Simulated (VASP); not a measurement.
# MnV (Pm-3m) in VASP: further runs

The runs below take MnV through single point, with PBEsol.

Program: VASP 6.6.1. These are calculated values, not measurements. Logs are shortened: lines on timing, memory, paths and dates and some standing lists are left out, and cuts for length are marked.

### Step 1. The cell of the first run

The structure is cubic, space group Pm-3m (No. 221). Conventional cell: a = 2.900 Å, b = 2.900 Å, c = 2.900 Å, α = 90.00°, β = 90.00°, γ = 90.00°. Within 3.3 Å of Mn (site symmetry m-3m) lie 8 V at 2.51 Å and 6 Mn at 2.90 Å. V (site symmetry m-3m) has 8 Mn at 2.51 Å and 6 V at 2.90 Å within 3.3 Å.

### Step 2. Single point, PBEsol, collinear spin, ferromagnetic start

INCAR

```
PREC = Accurate ; ENCUT = 500
EDIFF = 1E-6 ; ISMEAR = 1
SIGMA = 0.3 ; LREAL = F
LASPH = T ; NELM = 200
ALGO = Normal ; ISIF = 2
LWAVE = F ; LCHARG = F
ISPIN = 2 ; MAGMOM = 4 1.5
LORBIT = 11 ; LMAXMIX = 4
GGA = PS ; NBANDS = 24
GGA_COMPAT = F
```

KPOINTS

```
Automatic mesh
0
Gamma
  7 7 7
```

POSCAR

```
MnV
1.0
    2.9000000000      0.0000000000      0.0000000000
    0.0000000000      2.9000000000      0.0000000000
    0.0000000000      0.0000000000      2.9000000000
Mn V
1 1
Direct
    0.0000000000      0.0000000000      0.0000000000
    0.5000000000      0.5000000000      0.5000000000
```

Potentials or basis: VASP PAW PBE potentials, release 64 (Mn_pv, V_sv).

On the command line:

```bash
> cat potpaw_PBE.64/Mn_pv/POTCAR potpaw_PBE.64/V_sv/POTCAR > POTCAR
> mpirun -np 1 vasp_std > vasp.out
```

OUTCAR:

```text
PREC = Accurate
   ENCUT = 500
   EDIFF = 1E-6
   ISMEAR = 1
   LREAL = F
   LASPH = T
   NELM = 200
   ISIF = 2
   ISPIN = 2
   LORBIT = 11
   GGA = PS

 ion  position               nearest neighbor table
   1  0.000  0.000  0.000-   2 2.51   2 2.51   2 2.51   2 2.51   2 2.51   2 2.51   2 2.51   2 2.51

   2  0.500  0.500  0.500-   1 2.51   1 2.51   1 2.51   1 2.51   1 2.51   1 2.51   1 2.51   1 2.51

  LATTYP: Found a simple cubic cell.
 ALAT       =     2.9000000000

  Lattice vectors:

 A1 = (   2.9000000000,   0.0000000000,   0.0000000000)
 A2 = (   0.0000000000,   2.9000000000,   0.0000000000)
 A3 = (   0.0000000000,   0.0000000000,   2.9000000000)

Analysis of symmetry for initial positions (statically):
=====================================================================
 Subroutine PRICEL returns:
 Original cell was already a primitive cell.

 Routine SETGRP: Setting up the symmetry group for a
 simple cubic supercell.

 Subroutine GETGRP returns: Found 48 space group operations
 (whereof 48 operations were pure point group operations)
 out of a pool of 48 trial point group operations.

The static configuration has the point symmetry O_h .

Analysis of symmetry for dynamics (positions and initial velocities):
=====================================================================
 Subroutine PRICEL returns:
 Original cell was already a primitive cell.

 Routine SETGRP: Setting up the symmetry group for a
 simple cubic supercell.

 Subroutine GETGRP returns: Found 48 space group operations
 (whereof 48 operations were pure point group operations)
 out of a pool of 48 trial point group operations.

The dynamic configuration has the point symmetry O_h .

Analysis of structural, dynamic, and magnetic symmetry:
=====================================================================
 Subroutine PRICEL returns:
 Original cell was already a primitive cell.

 Routine SETGRP: Setting up the symmetry group for a
 simple cubic supercell.

 Subroutine GETGRP returns: Found 48 space group operations
 (whereof 48 operations were pure point group operations)
 out of a pool of 48 trial point group operations.

The overall configuration has the point symmetry O_h .

 Subroutine INISYM returns: Found 48 space group operations
 (whereof 48 operations are pure point group operations),
 and found     1 'primitive' translations

----------------------------------------------------------------------------------------

                                     Primitive cell

  volume of cell :      24.3890

  direct lattice vectors                    reciprocal lattice vectors
     2.900000000  0.000000000  0.000000000     0.344827586  0.000000000  0.000000000
     0.000000000  2.900000000  0.000000000     0.000000000  0.344827586  0.000000000
     0.000000000  0.000000000  2.900000000     0.000000000  0.000000000  0.344827586

  length of vectors
     2.900000000  2.900000000  2.900000000     0.344827586  0.344827586  0.344827586

  position of ions in fractional coordinates (direct lattice)
     0.000000000  0.000000000  0.000000000
     0.500000000  0.500000000  0.500000000

  ion indices of the primitive-cell ions
   primitive index   ion index
                 1           1
                 2           2

----------------------------------------------------------------------------------------

 KPOINTS: Automatic mesh

Automatic generation of k-mesh.
 Grid dimensions read from file:
 generate k-points for:    7    7    7

 Generating k-lattice:

  Cartesian coordinates                     Fractional coordinates (reciprocal lattice)
     0.049261084  0.000000000  0.000000000     0.142857143  0.000000000  0.000000000
     0.000000000  0.049261084  0.000000000     0.000000000  0.142857143  0.000000000
     0.000000000  0.000000000  0.049261084     0.000000000  0.000000000  0.142857143

  Length of vectors
     0.049261084  0.049261084  0.049261084

  Shift w.r.t. Gamma in fractional coordinates (k-lattice)
     0.000000000  0.000000000  0.000000000

 Subroutine IBZKPT returns following result:
 ===========================================

 Found     20 irreducible k-points:

 Following reciprocal coordinates:
            Coordinates               Weight
  0.000000  0.000000  0.000000      1.000000
  0.142857  0.000000  0.000000      6.000000
  0.285714  0.000000  0.000000      6.000000
  0.428571  0.000000  0.000000      6.000000
  0.142857  0.142857  0.000000     12.000000
  0.285714  0.142857  0.000000     24.000000
[... 12 lines left out ...]
  0.428571  0.428571  0.285714     24.000000
  0.428571  0.428571  0.428571      8.000000
   k-points           NKPTS =     20   k-points in BZ     NKDIM =     20   number of bands    NBANDS=     24
   number of dos      NEDOS =    301   number of ions     NIONS =      2
   total plane-waves  NPLWV =  13824
   dimension x,y,z NGX =    24 NGY =   24 NGZ =   24
   dimension x,y,z NGXF=    48 NGYF=   48 NGZF=   48
   ions per type =               1   1
   NGX,Y,Z   is equivalent  to a cutoff of  13.76, 13.76, 13.76 a.u.
   NGXF,Y,Z  is equivalent  to a cutoff of  27.52, 27.52, 27.52 a.u.
 SYSTEM =  unknown system
   PREC   = accura    normal or accurate (medium, high low for compatibility)
   ISTART =      0    job   : 0-new  1-cont  2-samecut
   ICHARG =      2    charge: 1-file 2-atom 10-const
   ISPIN  =      2    spin polarized calculation?
   LNONCOLLINEAR =      F non collinear calculations
   LSORBIT =      F    spin-orbit coupling
   LASPH  =      T    aspherical Exc in radial PAW
   ENCUT  =  500.0 eV  36.75 Ry    6.06 a.u.   5.29  5.29  5.29*2*pi/ulx,y,z
   NELM   =    200;   NELMIN=  2; NELMDL= -5     # of ELM steps
   EDIFF  = 0.1E-05   stopping-criterion for ELM
   LREAL  =      F    real-space projection
   EDIFFG = 0.1E-04   stopping-criterion for IOM
   NSW    =      0    number of steps for IOM
   IBRION =     -1    ionic relax: 0-MD 1-quasi-New 2-CG
   NFREE  =      0    steps in history (QN), initial steepest desc. (CG)
   ISIF   =      2    stress and relaxation
   ISYM   =      2    0-nonsym 1-usesym 2-fastsym
   POTIM  = 0.5000    time-step for ionic-motion
   TEBEG  =    0.0;   TEEND  =   0.0 temperature during run
   PSTRESS=    0.0 pullay stress
   NELECT =      26.0000    total number of electrons
   NUPDOWN=      -1.0000    fix difference up-down
   EMIN   =  10.00;   EMAX   =-10.00  energy-range for DOS
   EFERMI =   0.00;   METHOD = LEGACY
   ISMEAR =     1;   SIGMA  =   0.30  broadening in eV -4-tet -1-fermi 0-gaus
   EFERMI_NEDOS =   21; number of points for ismear=-14 and -15
   IALGO  =     38    algorithm
   IMIX   =      4    mixing-type and parameters
     AMIX     =   0.40;   BMIX     =  1.00
     AMIX_MAG =   1.60;   BMIX_MAG =  1.00
  volume/ion in A,a.u.               =      12.19        82.29
  Fermi-wavevector in a.u.,A,eV,Ry     =   1.672379  3.160337 38.053459  2.796850
  Thomas-Fermi vector in A             =   2.757536
   LORBIT       =     11    0 simple, 1 ext, 2 COOP (PROOUT), +10 PAW based schemes
   GGA     = PS    functional components
   LHFCALC =     F    Hartree Fock is set to
   AEXX    =    0.0000 exact exchange contribution
   IVDW    =     0    specifies the selected vdW correction
   LEPSILON=     F    determine dielectric tensor
   LRPA    =     F    only Hartree local field effects (RPA)
 spin polarized calculation
 Methfessel and Paxton  Order N= 1 SIGMA  =   0.30
  energy-cutoff  :      500.00
  volume of cell :       24.39
 maximum number of plane-waves:       639
 NGX is ok and might be reduce to    24
   NGX = 11   NGY = 11   NGZ = 11

 number of electron      25.9999999 magnetization      -0.0269753

 number of electron      25.9999997 magnetization       0.0001262

 Free energy of the ion-electron system (eV)
  ---------------------------------------------------
  ext. energy  EPLUGINS =         0.00000000
  ---------------------------------------------------
  free energy    TOTEN  =       -19.88176043 eV

  energy without entropy =      -19.89363968  energy(sigma->0) =      -19.88572018

 E-fermi :  10.0861     XC(G=0): -13.5406

 val. band max:        9.9162656741   @ k =   0.4286   0.4286   0.0000
 cond. band min:      10.0943490367   @ k =   0.4286   0.1429   0.0000
 fundamental gap:      0.1780833627
 Fermi energy:        10.0860893301

 spin component 1

 k-point     1 :       0.0000    0.0000    0.0000
  band No.  band energies     occupation
      1     -54.0475      1.00000
      2     -37.6681      1.00000
      3     -37.6681      1.00000
      4     -37.6681      1.00000
      5     -27.8655      1.00000
      6     -27.8655      1.00000
[... 16 lines left out ...]
     23      26.8578      0.00000
     24      31.8726      0.00000
[... 489 lines left out ...]
      1     -53.9803      1.00000
      2     -37.7320      1.00000
      3     -37.7307      1.00000
      4     -37.7307      1.00000
      5     -28.0489      1.00000
      6     -28.0489      1.00000
[... 16 lines left out ...]
     23      21.4873      0.00000
     24      22.5618      0.00000
 Fermi energy:        10.0860893301

 spin component 2

 k-point     1 :       0.0000    0.0000    0.0000
  band No.  band energies     occupation
      1     -54.0479      1.00000
      2     -37.6676      1.00000
      3     -37.6676      1.00000
      4     -37.6676      1.00000
      5     -27.8660      1.00000
      6     -27.8660      1.00000
[... 16 lines left out ...]
     23      26.8578      0.00000
     24      31.8725      0.00000
[... 490 lines left out ...]
      2     -37.7315      1.00000
      3     -37.7301      1.00000
      4     -37.7301      1.00000
      5     -28.0493      1.00000
      6     -28.0493      1.00000
[... 16 lines left out ...]
     23      21.4873      0.00000
     24      22.5618      0.00000

------------------------ aborting loop because EDIFF is reached ----------------------------------------

  FORCE on cell =-STRESS in cart. coord.  units (eV):
  Direction    XX          YY          ZZ          XY          YZ          ZX
  --------------------------------------------------------------------------------------
  -------------------------------------------------------------------------------------
  Total       -2.2821068     -2.2821068     -2.2821068     -0.0000000     -0.0000000     -0.0000000
  in kB     -149.9175754   -149.9175754   -149.9175754     -0.0000000     -0.0000000     -0.0000000
  external PRESSURE =    -149.9175754 kB  Pullay stress =       0.0000000 kB

 VOLUME and BASIS-vectors are now :
 -----------------------------------------------------------------------------
  energy-cutoff  :      500.00
  volume of cell :       24.39
      direct lattice vectors                 reciprocal lattice vectors
     2.900000000  0.000000000  0.000000000     0.344827586  0.000000000  0.000000000
     0.000000000  2.900000000  0.000000000     0.000000000  0.344827586  0.000000000
     0.000000000  0.000000000  2.900000000     0.000000000  0.000000000  0.344827586

 POSITION                                       TOTAL-FORCE (eV/Angst)
 -----------------------------------------------------------------------------------
      0.00000      0.00000      0.00000         0.000000      0.000000      0.000000
      1.45000      1.45000      1.45000         0.000000      0.000000      0.000000
 -----------------------------------------------------------------------------------
    total drift:                                0.000000      0.000000     -0.000000

  FREE ENERGIE OF THE ION-ELECTRON SYSTEM (eV)
  ---------------------------------------------------
  free  energy   TOTEN  =       -19.8817604312 eV

  energy  without entropy=      -19.8936396827  energy(sigma->0) =      -19.88572018

 total charge

# of ion       s       p       d       tot
------------------------------------------
    1        0.406   6.358   5.160  11.923
    2        2.345   6.279   3.006  11.630
--------------------------------------------------
tot          2.751  12.636   8.166  23.553

 magnetization (x)

# of ion       s       p       d       tot
------------------------------------------
    1        0.000  -0.000   0.001   0.001
    2       -0.000  -0.000  -0.000  -0.000
--------------------------------------------------
tot          0.000  -0.000   0.000   0.000
```

Wall time 24 s (1 thread of Intel Xeon Platinum 8488C (Sapphire Rapids), shared host); peak memory 0.15 GiB.

Results:

```yaml
Free_energy: -19.8818 eV
Pressure: -15.0 GPa
Band_gap_on_the_k_mesh: zero (filled and empty bands overlap)
Net_moment: 0.00 μB per cell
Valence_electrons_inside_the_program's_atomic_spheres: Mn 11.92; V 11.63
```

Caveat: the cell stands under tension; so wide a smearing shifts energies and pressures; the PAW data sets were made with another functional, which shifts forces and pressure a little.

### Step 3. Single point, PBEsol, collinear spin, ferromagnetic start

INCAR

```
SYSTEM = MnV
PREC = Accurate ; ENCUT = 500
EDIFF = 1E-6 ; ISMEAR = 1
SIGMA = 0.2 ; LREAL = .FALSE.
LASPH = .TRUE. ; NELM = 200
ALGO = Normal ; ISIF = 2
LWAVE = .FALSE. ; LCHARG = .FALSE.
ISPIN = 2 ; MAGMOM = 4 1.5
LORBIT = 11 ; LMAXMIX = 4
GGA = PS ; NBANDS = 24
GGA_COMPAT = .FALSE.
```

KPOINTS

```
regular mesh
0
G
  7 7 7
  0 0 0
```

POSCAR is that of step 2.

Potentials or basis: VASP PAW PBE potentials, release 64 (Mn_pv, V_sv).

On the command line:

```bash
> cat potpaw_PBE.64/Mn_pv/POTCAR potpaw_PBE.64/V_sv/POTCAR > POTCAR
> mpirun -np 1 vasp_std > vasp.out
```

It took 25 s on 1 thread of Intel Xeon Platinum 8488C (Sapphire Rapids), shared host; peak memory 0.15 GiB.

It converged, with:

```
Free energy                                           : -19.8845 eV
Pressure                                              : -14.9 GPa
Band gap on the k mesh                                : zero (filled and empty bands overlap)
Net moment                                            : 0.00 μB per cell
Valence electrons inside the program's atomic spheres : Mn 11.92; V 11.63
```

Levels at points of the mesh, in eV from the Fermi level:
Spin up:
| k point | band 10 | band 11 | band 12 | band 13 | band 14 | band 15 | band 16 | band 17 |
| --- | --- | --- | --- | --- | --- | --- | --- | --- |
| (0.00, 0.00, 0.00) | -3.97 | -0.82 | -0.82 | -0.82 | 1.16 | 1.16 | 2.60 | 2.60 |
Spin down:
| k point | band 9 | band 10 | band 11 | band 12 | band 13 | band 14 | band 15 | band 16 | band 17 | band 18 |
| --- | --- | --- | --- | --- | --- | --- | --- | --- | --- | --- |
| (0.00, 0.00, 0.00) | -3.97 | -3.97 | -0.82 | -0.82 | -0.82 | 1.16 | 1.16 | 2.60 | 2.60 | 2.60 |

Caveat: the cell stands under tension; the PAW data sets were made with another functional, which shifts forces and pressure a little.
